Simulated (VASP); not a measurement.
# In2Bi (P6_3/mmc) in VASP: a series of runs

In2Bi is run at these levels: r2SCAN; tasks: single point.

All numbers are computed with VASP 6.6.1; they aren't measurements. Logs are shortened: lines on timing, memory, paths and dates and some standing lists are left out, and cuts for length are marked.

## 1. The cell of the first run

The structure is hexagonal, space group P6_3/mmc (No. 194). The conventional cell has a = 5.547 Å, b = 5.547 Å, c = 6.529 Å, α = 90.00°, β = 90.00°, γ = 120.00°. Within 4.3 Å of In (site symmetry -3m) lie 8 In at 3.26 to 3.59 Å and 6 Bi at 3.59 Å. Within 4.2 Å of In (site symmetry -6m2) lie 5 Bi at 3.20 to 3.26 Å and 6 In at 3.59 Å. Bi (site symmetry -6m2) has 11 In at 3.20 to 3.59 Å within 4.2 Å.

## 2. Single point, r2SCAN

POSCAR reads:

```
In2Bi
1.0
    5.5474446590      0.0000000000      0.0000000000
   -2.7737223295      4.8042280008      0.0000000000
    0.0000000000      0.0000000000      6.5285050400
In Bi
4 2
Direct
    0.0000000000      0.0000000000      0.0000000000
    0.0000000000      0.0000000000      0.5000000000
    0.3333333333      0.6666666667      0.7500000000
    0.6666666667      0.3333333333      0.2500000000
    0.3333333333      0.6666666667      0.2500000000
    0.6666666667      0.3333333333      0.7500000000
```

INCAR.step1 reads:

```
PREC = Accurate
ENCUT = 550
ISMEAR = -1
SIGMA = 0.1
LREAL = False
LASPH = True
NELM = 120
NBANDS = 50
GGA = PE
ALGO = Normal
EDIFF = 1E-5
LWAVE = True
LCHARG = False
GGA_COMPAT = False
```

INCAR.step2 reads:

```
PREC = Accurate
ENCUT = 550
EDIFF = 1E-6
ISMEAR = -1
SIGMA = 0.1
LREAL = False
LASPH = True
NELM = 120
ALGO = Normal
ISIF = 2
LWAVE = False
LCHARG = False
METAGGA = R2SCAN
LMIXTAU = True
NBANDS = 50
ISTART = 1
GGA_COMPAT = False
```

KPOINTS reads:

```
regular mesh
0
Gamma
  7 7 5
```

Potentials or basis: VASP PAW PBE potentials, release 64 (In_d, Bi_d).

Command:

```
$ cat potpaw_PBE.64/In_d/POTCAR potpaw_PBE.64/Bi_d/POTCAR > POTCAR
$ cp INCAR.step1 INCAR
$ mpirun -np 1 vasp_std > vasp.out
$ cp INCAR.step2 INCAR
$ mpirun -np 1 vasp_std > vasp.out
```

OUTCAR:

```text
PREC = Accurate
   ENCUT = 550
   EDIFF = 1E-6
   ISMEAR = -1
   LREAL = False
   LASPH = True
   NELM = 120
   ISIF = 2
   METAGGA = R2SCAN
   ISTART = 1

 ion  position               nearest neighbor table
   1  0.000  0.000  0.000-   2 3.26   2 3.26   4 3.59   5 3.59   6 3.59   3 3.59   4 3.59   6 3.59
                             3 3.59   5 3.59   4 3.59   6 3.59   3 3.59   5 3.59
   2  0.000  0.000  0.500-   1 3.26   1 3.26   4 3.59   5 3.59   6 3.59   3 3.59   4 3.59   6 3.59
                             3 3.59   5 3.59   4 3.59   6 3.59   3 3.59   5 3.59
   3  0.333  0.667  0.750-   6 3.20   6 3.20   6 3.20   5 3.26   5 3.26   1 3.59   2 3.59   2 3.59
                             1 3.59   2 3.59   1 3.59
   4  0.667  0.333  0.250-   5 3.20   5 3.20   5 3.20   6 3.26   6 3.26   1 3.59   2 3.59   1 3.59
                             2 3.59   1 3.59   2 3.59
   5  0.333  0.667  0.250-   4 3.20   4 3.20   4 3.20   3 3.26   3 3.26   1 3.59   2 3.59   2 3.59
                             1 3.59   2 3.59   1 3.59
   6  0.667  0.333  0.750-   3 3.20   3 3.20   3 3.20   4 3.26   4 3.26   1 3.59   2 3.59   1 3.59
                             2 3.59   1 3.59   2 3.59

  LATTYP: Found a hexagonal cell.
 ALAT       =     5.5474446590
 C/A-ratio  =     1.1768490614

  Lattice vectors:

 A1 = (   5.5474446590,   0.0000000000,   0.0000000000)
 A2 = (  -2.7737223295,   4.8042280008,   0.0000000000)
 A3 = (   0.0000000000,   0.0000000000,   6.5285050400)

Analysis of symmetry for initial positions (statically):
=====================================================================
 Subroutine PRICEL returns:
 Original cell was already a primitive cell.

 Routine SETGRP: Setting up the symmetry group for a
 hexagonal supercell.

 Subroutine GETGRP returns: Found 24 space group operations
 (whereof 12 operations were pure point group operations)
 out of a pool of 24 trial point group operations.

The static configuration has the point symmetry D_3d.
 The point group associated with its full space group is D_6h.

Analysis of symmetry for dynamics (positions and initial velocities):
=====================================================================
 Subroutine PRICEL returns:
 Original cell was already a primitive cell.

 Routine SETGRP: Setting up the symmetry group for a
 hexagonal supercell.

 Subroutine GETGRP returns: Found 24 space group operations
 (whereof 12 operations were pure point group operations)
 out of a pool of 24 trial point group operations.

The dynamic configuration has the point symmetry D_3d.
 The point group associated with its full space group is D_6h.

 Subroutine INISYM returns: Found 24 space group operations
 (whereof 12 operations are pure point group operations),
 and found     1 'primitive' translations

----------------------------------------------------------------------------------------

                                     Primitive cell

  volume of cell :     173.9924

  direct lattice vectors                    reciprocal lattice vectors
     5.547444659  0.000000000  0.000000000     0.180263177  0.104074994  0.000000000
    -2.773722329  4.804228001  0.000000000     0.000000000  0.208149988  0.000000000
     0.000000000  0.000000000  6.528505040     0.000000000  0.000000000  0.153174424

  length of vectors
     5.547444659  5.547444659  6.528505040     0.208149988  0.208149988  0.153174424

  position of ions in fractional coordinates (direct lattice)
     0.000000000  0.000000000  0.000000000
     0.000000000  0.000000000  0.500000000
     0.333333333  0.666666667  0.750000000
     0.666666667  0.333333333  0.250000000
     0.333333333  0.666666667  0.250000000
     0.666666667  0.333333333  0.750000000

  ion indices of the primitive-cell ions
   primitive index   ion index
                 1           1
                 2           2
                 3           3
                 4           4
                 5           5
                 6           6

----------------------------------------------------------------------------------------

 KPOINTS: regular mesh

Automatic generation of k-mesh.
 Grid dimensions read from file:
 generate k-points for:    7    7    5

 Generating k-lattice:

  Cartesian coordinates                     Fractional coordinates (reciprocal lattice)
     0.025751882  0.014867856  0.000000000     0.142857143  0.000000000  0.000000000
     0.000000000  0.029735713  0.000000000     0.000000000  0.142857143  0.000000000
     0.000000000  0.000000000  0.030634885     0.000000000  0.000000000  0.200000000

  Length of vectors
     0.029735713  0.029735713  0.030634885

  Shift w.r.t. Gamma in fractional coordinates (k-lattice)
     0.000000000  0.000000000  0.000000000

 Subroutine IBZKPT returns following result:
 ===========================================

 Found     24 irreducible k-points:

 Following reciprocal coordinates:
            Coordinates               Weight
  0.000000  0.000000  0.000000      1.000000
  0.142857  0.000000  0.000000      6.000000
  0.285714  0.000000  0.000000      6.000000
  0.428571  0.000000  0.000000      6.000000
  0.142857  0.142857  0.000000      6.000000
  0.285714  0.142857  0.000000     12.000000
[... 16 lines left out ...]
  0.428571  0.142857  0.400000     12.000000
  0.285714  0.285714  0.400000     12.000000
   k-points           NKPTS =     24   k-points in BZ     NKDIM =     24   number of bands    NBANDS=     50
   number of dos      NEDOS =    301   number of ions     NIONS =      6
   total plane-waves  NPLWV =  88200
   dimension x,y,z NGX =    42 NGY =   42 NGZ =   50
   dimension x,y,z NGXF=    84 NGYF=   84 NGZF=  100
   ions per type =               4   2
   NGX,Y,Z   is equivalent  to a cutoff of  12.59, 12.59, 12.73 a.u.
   NGXF,Y,Z  is equivalent  to a cutoff of  25.17, 25.17, 25.46 a.u.
 SYSTEM =  unknown system
   PREC   = accura    normal or accurate (medium, high low for compatibility)
   ISTART =      1    job   : 0-new  1-cont  2-samecut
   ICHARG =      0    charge: 1-file 2-atom 10-const
   ISPIN  =      1    spin polarized calculation?
   LNONCOLLINEAR =      F non collinear calculations
   LSORBIT =      F    spin-orbit coupling
   LASPH  =      T    aspherical Exc in radial PAW
   ENCUT  =  550.0 eV  40.42 Ry    6.36 a.u.  10.61 10.61 12.48*2*pi/ulx,y,z
   NELM   =    120;   NELMIN=  2; NELMDL=  0     # of ELM steps
   EDIFF  = 0.1E-05   stopping-criterion for ELM
   LREAL  =      F    real-space projection
   EDIFFG = 0.1E-04   stopping-criterion for IOM
   NSW    =      0    number of steps for IOM
   IBRION =     -1    ionic relax: 0-MD 1-quasi-New 2-CG
   NFREE  =      0    steps in history (QN), initial steepest desc. (CG)
   ISIF   =      2    stress and relaxation
   ISYM   =      2    0-nonsym 1-usesym 2-fastsym
   POTIM  = 0.5000    time-step for ionic-motion
   TEBEG  =    0.0;   TEEND  =   0.0 temperature during run
   PSTRESS=    0.0 pullay stress
   NELECT =      82.0000    total number of electrons
   NUPDOWN=      -1.0000    fix difference up-down
   EMIN   =  10.00;   EMAX   =-10.00  energy-range for DOS
   EFERMI =   0.00;   METHOD = LEGACY
   ISMEAR =    -1;   SIGMA  =   0.10  broadening in eV -4-tet -1-fermi 0-gaus
   EFERMI_NEDOS =   21; number of points for ismear=-14 and -15
   IALGO  =     38    algorithm
   IMIX   =      4    mixing-type and parameters
     AMIX     =   0.40;   BMIX     =  1.00
     AMIX_MAG =   1.60;   BMIX_MAG =  1.00
  volume/ion in A,a.u.               =      29.00       195.69
  Fermi-wavevector in a.u.,A,eV,Ry     =   1.274000  2.407510 22.083280  1.623075
  Thomas-Fermi vector in A             =   2.406792
   LORBIT       =      0    0 simple, 1 ext, 2 COOP (PROOUT), +10 PAW based schemes
   METAGGA = R2SCAN    functional components
   LHFCALC =     F    Hartree Fock is set to
   AEXX    =    0.0000 exact exchange contribution
   IVDW    =     0    specifies the selected vdW correction
   LEPSILON=     F    determine dielectric tensor
   LRPA    =     F    only Hartree local field effects (RPA)
 non-spin polarized calculation
  energy-cutoff  :      550.00
  volume of cell :      173.99
 maximum number of plane-waves:      5131
   NGX = 21   NGY = 21   NGZ = 25

 number of electron      81.9999978 magnetization

 Free energy of the ion-electron system (eV)
  ---------------------------------------------------
  ext. energy  EPLUGINS =         0.00000000
  ---------------------------------------------------
  free energy    TOTEN  =      -207.19794588 eV

  energy without entropy =     -207.09102607  energy(sigma->0) =     -207.14448597

 E-fermi :   7.0877     XC(G=0): -10.7766

 val. band max:        7.0680637716   @ k =   0.1429   0.0000   0.2000
 cond. band min:       7.1007171755   @ k =   0.1429   0.1429   0.0000
 fundamental gap:      0.0326534039
 Fermi energy:         7.0876938450

 k-point     1 :       0.0000    0.0000    0.0000
  band No.  band energies     occupation
      1     -16.1901      2.00000
      2     -16.1901      2.00000
      3     -16.1897      2.00000
      4     -16.1897      2.00000
      5     -16.1746      2.00000
      6     -16.1709      2.00000
[... 42 lines left out ...]
     49       9.9171      0.00000
     50      11.7178      0.00000

 k-point     2 :       0.1429    0.0000    0.0000
  band No.  band energies     occupation
      1     -16.1907      2.00000
      2     -16.1904      2.00000
      3     -16.1896      2.00000
      4     -16.1893      2.00000
      5     -16.1742      2.00000
      6     -16.1709      2.00000
[... 42 lines left out ...]
     49      10.8587      0.00000
     50      11.8188      0.00000

 k-point     3 :       0.2857    0.0000    0.0000
  band No.  band energies     occupation
      1     -16.1918      2.00000
      2     -16.1906      2.00000
      3     -16.1897      2.00000
      4     -16.1887      2.00000
      5     -16.1732      2.00000
      6     -16.1708      2.00000
[... 42 lines left out ...]
     49      12.1192      0.00000
     50      12.3068      0.00000

 k-point     4 :       0.4286    0.0000    0.0000
  band No.  band energies     occupation
      1     -16.1927      2.00000
      2     -16.1906      2.00000
      3     -16.1897      2.00000
      4     -16.1883      2.00000
      5     -16.1723      2.00000
      6     -16.1709      2.00000
[... 999 lines left out ...]
 k-point    23 :       0.4286    0.1429    0.4000
  band No.  band energies     occupation
      1     -16.1914      2.00000
      2     -16.1904      2.00000
      3     -16.1901      2.00000
      4     -16.1895      2.00000
      5     -16.1704      2.00000
      6     -16.1703      2.00000
[... 42 lines left out ...]
     49      11.4961      0.00000
     50      11.8248      0.00000

 k-point    24 :       0.2857    0.2857    0.4000
  band No.  band energies     occupation
      1     -16.1912      2.00000
      2     -16.1903      2.00000
      3     -16.1899      2.00000
      4     -16.1898      2.00000
      5     -16.1704      2.00000
      6     -16.1703      2.00000
[... 42 lines left out ...]
     49      12.1286      0.00000
     50      12.3134      0.00000

------------------------ aborting loop because EDIFF is reached ----------------------------------------

  FORCE on cell =-STRESS in cart. coord.  units (eV):
  Direction    XX          YY          ZZ          XY          YZ          ZX
  --------------------------------------------------------------------------------------
  -------------------------------------------------------------------------------------
  Total       -0.0310303     -0.0310303     -0.0315177     -0.0000000      0.0000000     -0.0000000
  in kB       -0.2857373     -0.2857373     -0.2902246     -0.0000000      0.0000000     -0.0000000
  external PRESSURE =      -0.2872330 kB  Pullay stress =       0.0000000 kB

 VOLUME and BASIS-vectors are now :
 -----------------------------------------------------------------------------
  energy-cutoff  :      550.00
  volume of cell :      173.99
      direct lattice vectors                 reciprocal lattice vectors
     5.547444659  0.000000000  0.000000000     0.180263177  0.104074994  0.000000000
    -2.773722329  4.804228001  0.000000000     0.000000000  0.208149988  0.000000000
     0.000000000  0.000000000  6.528505040     0.000000000  0.000000000  0.153174424

 POSITION                                       TOTAL-FORCE (eV/Angst)
 -----------------------------------------------------------------------------------
      0.00000      0.00000      0.00000        -0.000000      0.000000      0.000000
      0.00000      0.00000      3.26425        -0.000000      0.000000      0.000000
     -0.00000      3.20282      4.89638         0.000000     -0.000000      0.000000
      2.77372      1.60141      1.63213        -0.000000      0.000000     -0.000000
     -0.00000      3.20282      1.63213         0.000000      0.000000      0.000000
      2.77372      1.60141      4.89638        -0.000000      0.000000      0.000000
 -----------------------------------------------------------------------------------
    total drift:                               -0.000000      0.000000     -0.000000

  FREE ENERGIE OF THE ION-ELECTRON SYSTEM (eV)
  ---------------------------------------------------
  free  energy   TOTEN  =      -207.1979458826 eV

  energy  without entropy=     -207.0910260650  energy(sigma->0) =     -207.14448597
```

Wall time 5.8 min (1 thread of Intel Xeon 6975P-C (Granite Rapids), shared host); peak memory 0.42 GiB.

Results:

- Free energy: -207.1979 eV
- Pressure: 0.0 GPa
- Band gap on the k mesh: zero (bands 41 and 42 overlap by 1.72 eV)

Caveat: the PAW data sets were made with another functional, which shifts forces and pressure a little; spin-orbit coupling is left out, which moves the levels of the heavy elements.

(Part 1 of 2 ends here.)
